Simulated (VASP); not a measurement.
# BeGa3 (P-1) in VASP: single point with PBE

Aim: the single point of BeGa3 with PBE.

All numbers are computed with VASP 6.6.1; they aren't measurements. Logs are shortened: lines on timing, memory, paths and dates and some standing lists are left out, and cuts for length are marked.

### Step 1. The cell of the first run

The typed cell holds 4 atoms: a = 4.582 Å, b = 4.859 Å, c = 4.784 Å, α = 125.00°, β = 129.33°, γ = 77.58°.

### Step 2. Single point, PBE

The input, INCAR:

```
ALGO = Normal
EDIFF = 1E-6
ENCUT = 600
GGA = PE
GGA_COMPAT = False
ISIF = 2
ISMEAR = 0
LASPH = True
LCHARG = False
LREAL = False
LWAVE = False
NBANDS = 28
NELM = 120
PREC = Accurate
SIGMA = 0.1
```

The input, KPOINTS:

```
k-points
0
Gamma
  3 3 3
```

The input, POSCAR:

```
BeGa3
1.0
   -2.1291324971      1.8874053468      3.5917586783
    2.2695289630     -2.0693178587      3.7655206958
    2.1829752492      2.1231606108     -3.6898306751
Be Ga
1 3
Direct
    0.0000000000      0.0000000000      0.0000000000
    0.7500000000      0.2500000000      0.5000000000
    0.2500000000      0.7500000000      0.5000000000
    0.5000000000      0.5000000000      0.0000000000
```

Potentials or basis: VASP PAW PBE potentials, release 64 (Be, Ga_d).

On the command line:

```bash
> cat potpaw_PBE.64/Be/POTCAR potpaw_PBE.64/Ga_d/POTCAR > POTCAR
> mpirun -np 1 vasp_std > vasp.out
```

OUTCAR:

```text
EDIFF = 1E-6
   ENCUT = 600
   GGA = PE
   ISIF = 2
   ISMEAR = 0
   LASPH = True
   LREAL = False
   NELM = 120
   PREC = Accurate

 ion  position               nearest neighbor table
   1  0.000  0.000  0.000-
   2  0.750  0.250  0.500-   4 2.66   4 2.79   4 2.84
   3  0.250  0.750  0.500-   4 2.66   4 2.79   4 2.84
   4  0.500  0.500  0.000-   3 2.66   2 2.66   3 2.79   2 2.79   3 2.84   2 2.84

  LATTYP: Found a triclinic cell.
 ALAT       =    10.6675000682
 B/A-ratio  =     0.8694099018
 C/A-ratio  =     1.5654897059
 COS(alpha) =     0.0089128340
 COS(beta)  =     0.7079602232
 COS(gamma) =     0.7114165991

  Lattice vectors:

 A1 = (  -2.0214469929,   9.9085372620,   3.3956146847)
 A2 = (   4.5601897164,   8.0749746673,  -0.1204539729)
 A3 = ( -13.1094306665,   7.6776911470,   6.9340653184)

Analysis of symmetry for initial positions (statically):
=====================================================================
 Subroutine PRICEL returns:
 Original cell was already a primitive cell.

 Routine SETGRP: Setting up the symmetry group for a
 triclinic supercell.

 Subroutine GETGRP returns: Found  2 space group operations
 (whereof  2 operations were pure point group operations)
 out of a pool of  2 trial point group operations.

The static configuration has the point symmetry S_2 .

Analysis of symmetry for dynamics (positions and initial velocities):
=====================================================================
 Subroutine PRICEL returns:
 Original cell was already a primitive cell.

 Routine SETGRP: Setting up the symmetry group for a
 triclinic supercell.

 Subroutine GETGRP returns: Found  2 space group operations
 (whereof  2 operations were pure point group operations)
 out of a pool of  2 trial point group operations.

The dynamic configuration has the point symmetry S_2 .

 Subroutine INISYM returns: Found  2 space group operations
 (whereof  2 operations are pure point group operations),
 and found     1 'primitive' translations

----------------------------------------------------------------------------------------

                                     Primitive cell

  volume of cell :      65.6173

  direct lattice vectors                    reciprocal lattice vectors
    -2.129132497  1.887405347  3.591758678    -0.005476801  0.252894058  0.142277255
     2.269528963 -2.069317859  3.765520696     0.222351343  0.000234970  0.131682563
     2.182975249  2.123160611 -3.689830675     0.221581235  0.246412178  0.001864308

  length of vectors
     4.582164831  4.859216421  4.784144890     0.290220980  0.258419180  0.331392035

  position of ions in fractional coordinates (direct lattice)
     0.000000000  0.000000000  0.000000000
     0.750000000  0.250000000  0.500000000
     0.250000000  0.750000000  0.500000000
     0.500000000  0.500000000  1.000000000

  ion indices of the primitive-cell ions
   primitive index   ion index
                 1           1
                 2           2
                 3           3
                 4           4

----------------------------------------------------------------------------------------

 KPOINTS: k-points

Automatic generation of k-mesh.
 Grid dimensions read from file:
 generate k-points for:    3    3    3

 Generating k-lattice:

  Cartesian coordinates                     Fractional coordinates (reciprocal lattice)
    -0.001825600  0.084298019  0.047425752     0.333333333  0.000000000  0.000000000
     0.074117114  0.000078323  0.043894188    -0.000000000  0.333333333  0.000000000
     0.073860412  0.082137393  0.000621436     0.000000000  0.000000000  0.333333333

  Length of vectors
     0.096740327  0.086139727  0.110464012

  Shift w.r.t. Gamma in fractional coordinates (k-lattice)
     0.000000000  0.000000000  0.000000000

 Subroutine IBZKPT returns following result:
 ===========================================

 Found     14 irreducible k-points:

 Following reciprocal coordinates:
            Coordinates               Weight
  0.000000  0.000000  0.000000      1.000000
  0.333333 -0.000000 -0.000000      2.000000
 -0.000000  0.333333  0.000000      2.000000
  0.333333  0.333333  0.000000      2.000000
 -0.333333  0.333333  0.000000      2.000000
 -0.000000 -0.000000  0.333333      2.000000
  0.333333 -0.000000  0.333333      2.000000
 -0.333333 -0.000000  0.333333      2.000000
 -0.000000  0.333333  0.333333      2.000000
  0.333333  0.333333  0.333333      2.000000
 -0.333333  0.333333  0.333333      2.000000
 -0.000000 -0.333333  0.333333      2.000000
  0.333333 -0.333333  0.333333      2.000000
 -0.333333 -0.333333  0.333333      2.000000
   k-points           NKPTS =     14   k-points in BZ     NKDIM =     14   number of bands    NBANDS=     28
   number of dos      NEDOS =    301   number of ions     NIONS =      4
   total plane-waves  NPLWV =  64000
   dimension x,y,z NGX =    40 NGY =   40 NGZ =   40
   dimension x,y,z NGXF=    80 NGYF=   80 NGZF=   80
   ions per type =               1   3
   NGX,Y,Z   is equivalent  to a cutoff of  14.51, 13.68, 13.90 a.u.
   NGXF,Y,Z  is equivalent  to a cutoff of  29.02, 27.37, 27.80 a.u.
 SYSTEM =  unknown system
   PREC   = accura    normal or accurate (medium, high low for compatibility)
   ISTART =      0    job   : 0-new  1-cont  2-samecut
   ICHARG =      2    charge: 1-file 2-atom 10-const
   ISPIN  =      1    spin polarized calculation?
   LNONCOLLINEAR =      F non collinear calculations
   LSORBIT =      F    spin-orbit coupling
   LASPH  =      T    aspherical Exc in radial PAW
   ENCUT  =  600.0 eV  44.10 Ry    6.64 a.u.   9.15  9.71  9.56*2*pi/ulx,y,z
   NELM   =    120;   NELMIN=  2; NELMDL= -5     # of ELM steps
   EDIFF  = 0.1E-05   stopping-criterion for ELM
   LREAL  =      F    real-space projection
   EDIFFG = 0.1E-04   stopping-criterion for IOM
   NSW    =      0    number of steps for IOM
   IBRION =     -1    ionic relax: 0-MD 1-quasi-New 2-CG
   NFREE  =      0    steps in history (QN), initial steepest desc. (CG)
   ISIF   =      2    stress and relaxation
   ISYM   =      2    0-nonsym 1-usesym 2-fastsym
   POTIM  = 0.5000    time-step for ionic-motion
   TEBEG  =    0.0;   TEEND  =   0.0 temperature during run
   PSTRESS=    0.0 pullay stress
   NELECT =      41.0000    total number of electrons
   NUPDOWN=      -1.0000    fix difference up-down
   EMIN   =  10.00;   EMAX   =-10.00  energy-range for DOS
   EFERMI =   0.00;   METHOD = LEGACY
   ISMEAR =     0;   SIGMA  =   0.10  broadening in eV -4-tet -1-fermi 0-gaus
   EFERMI_NEDOS =   21; number of points for ismear=-14 and -15
   IALGO  =     38    algorithm
   IMIX   =      4    mixing-type and parameters
     AMIX     =   0.40;   BMIX     =  1.00
     AMIX_MAG =   1.60;   BMIX_MAG =  1.00
  volume/ion in A,a.u.               =      16.40       110.70
  Fermi-wavevector in a.u.,A,eV,Ry     =   1.399577  2.644817 26.651300  1.958815
  Thomas-Fermi vector in A             =   2.522623
   LORBIT       =      0    0 simple, 1 ext, 2 COOP (PROOUT), +10 PAW based schemes
   GGA     = PE    functional components
   LHFCALC =     F    Hartree Fock is set to
   AEXX    =    0.0000 exact exchange contribution
   IVDW    =     0    specifies the selected vdW correction
   LEPSILON=     F    determine dielectric tensor
   LRPA    =     F    only Hartree local field effects (RPA)
 non-spin polarized calculation
 Gauss-broadening in eV      SIGMA  =   0.10
  energy-cutoff  :      600.00
  volume of cell :       65.62
 maximum number of plane-waves:      2202
 NGX is ok and might be reduce to    40
   NGX = 19   NGY = 19   NGZ = 19

 number of electron      41.0000007 magnetization

 Free energy of the ion-electron system (eV)
  ---------------------------------------------------
  ext. energy  EPLUGINS =         0.00000000
  ---------------------------------------------------
  free energy    TOTEN  =       -11.48445930 eV

  energy without entropy =      -11.47444835  energy(sigma->0) =      -11.47945383

 E-fermi :   6.2269     XC(G=0): -10.9332

 val. band max:        6.1768299121   @ k =   0.3333   0.3333   0.3333
 cond. band min:       6.2455008495   @ k =   0.0000   0.0000   0.0000
 fundamental gap:      0.0686709373
 Fermi energy:         6.2268745526

 k-point     1 :       0.0000    0.0000    0.0000
  band No.  band energies     occupation
      1      -9.3654      2.00000
      2      -9.3533      2.00000
      3      -9.3458      2.00000
      4      -9.2514      2.00000
      5      -9.2472      2.00000
      6      -9.2192      2.00000
[... 20 lines left out ...]
     27       9.2171      0.00000
     28      10.4526      0.00000

 k-point     2 :       0.3333   -0.0000   -0.0000
  band No.  band energies     occupation
      1      -9.3724      2.00000
      2      -9.3203      2.00000
      3      -9.2716      2.00000
      4      -9.2637      2.00000
      5      -9.2589      2.00000
      6      -9.1760      2.00000
[... 20 lines left out ...]
     27      12.0764      0.00000
     28      13.2549      0.00000

 k-point     3 :      -0.0000    0.3333    0.0000
  band No.  band energies     occupation
      1      -9.3984      2.00000
      2      -9.3221      2.00000
      3      -9.2851      2.00000
      4      -9.2758      2.00000
      5      -9.2546      2.00000
      6      -9.1665      2.00000
[... 20 lines left out ...]
     27      10.6007      0.00000
     28      11.9312      0.00000

 k-point     4 :       0.3333    0.3333    0.0000
  band No.  band energies     occupation
      1      -9.3717      2.00000
      2      -9.3192      2.00000
      3      -9.2782      2.00000
      4      -9.2680      2.00000
      5      -9.2453      2.00000
      6      -9.1961      2.00000
[... 268 lines left out ...]
     27      12.5846      0.00000
     28      12.9491      0.00000

 k-point    13 :       0.3333   -0.3333    0.3333
  band No.  band energies     occupation
      1      -9.3700      2.00000
      2      -9.3554      2.00000
      3      -9.3074      2.00000
      4      -9.2768      2.00000
      5      -9.2128      2.00000
      6      -9.2020      2.00000
[... 20 lines left out ...]
     27      11.4579      0.00000
     28      11.6787      0.00000

 k-point    14 :      -0.3333   -0.3333    0.3333
  band No.  band energies     occupation
      1      -9.4237      2.00000
      2      -9.3642      2.00000
      3      -9.3550      2.00000
      4      -9.3021      2.00000
      5      -9.2884      2.00000
      6      -9.2045      2.00000
[... 20 lines left out ...]
     27      12.2054      0.00000
     28      12.8526      0.00000

------------------------ aborting loop because EDIFF is reached ----------------------------------------

  FORCE on cell =-STRESS in cart. coord.  units (eV):
  Direction    XX          YY          ZZ          XY          YZ          ZX
  --------------------------------------------------------------------------------------
  -------------------------------------------------------------------------------------
  Total       -0.4009038      1.2281567     -2.3087906     -0.7021329      0.6082756     -0.4873677
  in kB       -9.7888708     29.9879136    -56.3737619    -17.1439844     14.8522717    -11.9000617
  external PRESSURE =     -12.0582397 kB  Pullay stress =       0.0000000 kB

 VOLUME and BASIS-vectors are now :
 -----------------------------------------------------------------------------
  energy-cutoff  :      600.00
  volume of cell :       65.62
      direct lattice vectors                 reciprocal lattice vectors
    -2.129132497  1.887405347  3.591758678    -0.005476801  0.252894058  0.142277255
     2.269528963 -2.069317859  3.765520696     0.222351343  0.000234970  0.131682563
     2.182975249  2.123160611 -3.689830675     0.221581235  0.246412178  0.001864308

 POSITION                                       TOTAL-FORCE (eV/Angst)
 -----------------------------------------------------------------------------------
      0.00000      0.00000      0.00000         0.000000      0.000000      0.000000
      0.06202      1.95980      1.79028        -0.060318     -0.106712     -0.294169
      2.26135     -0.01856      1.87716         0.060318      0.106712      0.294169
      0.07020     -0.09096      3.67864         0.000000      0.000000      0.000000
 -----------------------------------------------------------------------------------
    total drift:                               -0.000000     -0.000000      0.000000

  FREE ENERGIE OF THE ION-ELECTRON SYSTEM (eV)
  ---------------------------------------------------
  free  energy   TOTEN  =       -11.4844592976 eV

  energy  without entropy=      -11.4744483527  energy(sigma->0) =      -11.47945383
```

It took 71 s on 1 thread of AMD EPYC 7R13, shared host; peak memory 0.24 GiB.

Results:

* Free energy: -11.4845 eV
* Pressure: -1.2 GPa
* Largest force: 0.319 eV/Å
* Band gap on the k mesh: zero (an odd number of electrons rules out a gap without spin polarisation)

Forces in eV/Å, atoms in the order of the input:
```
Be   0.000  0.000  0.000
Ga  -0.060 -0.107 -0.294
Ga   0.060  0.107  0.294
Ga   0.000  0.000  0.000
```

Stress tensor (GPa, compression positive):
```
-0.98 -1.71 -1.19
-1.71  3.00  1.49
-1.19  1.49 -5.64
```

Caveat: the k points lie up to 0.61 Å⁻¹ apart, too coarse for converged energies and pressures of a metal.

The gap in the log of VASP goes by the Fermi energy; the results here count the filled bands.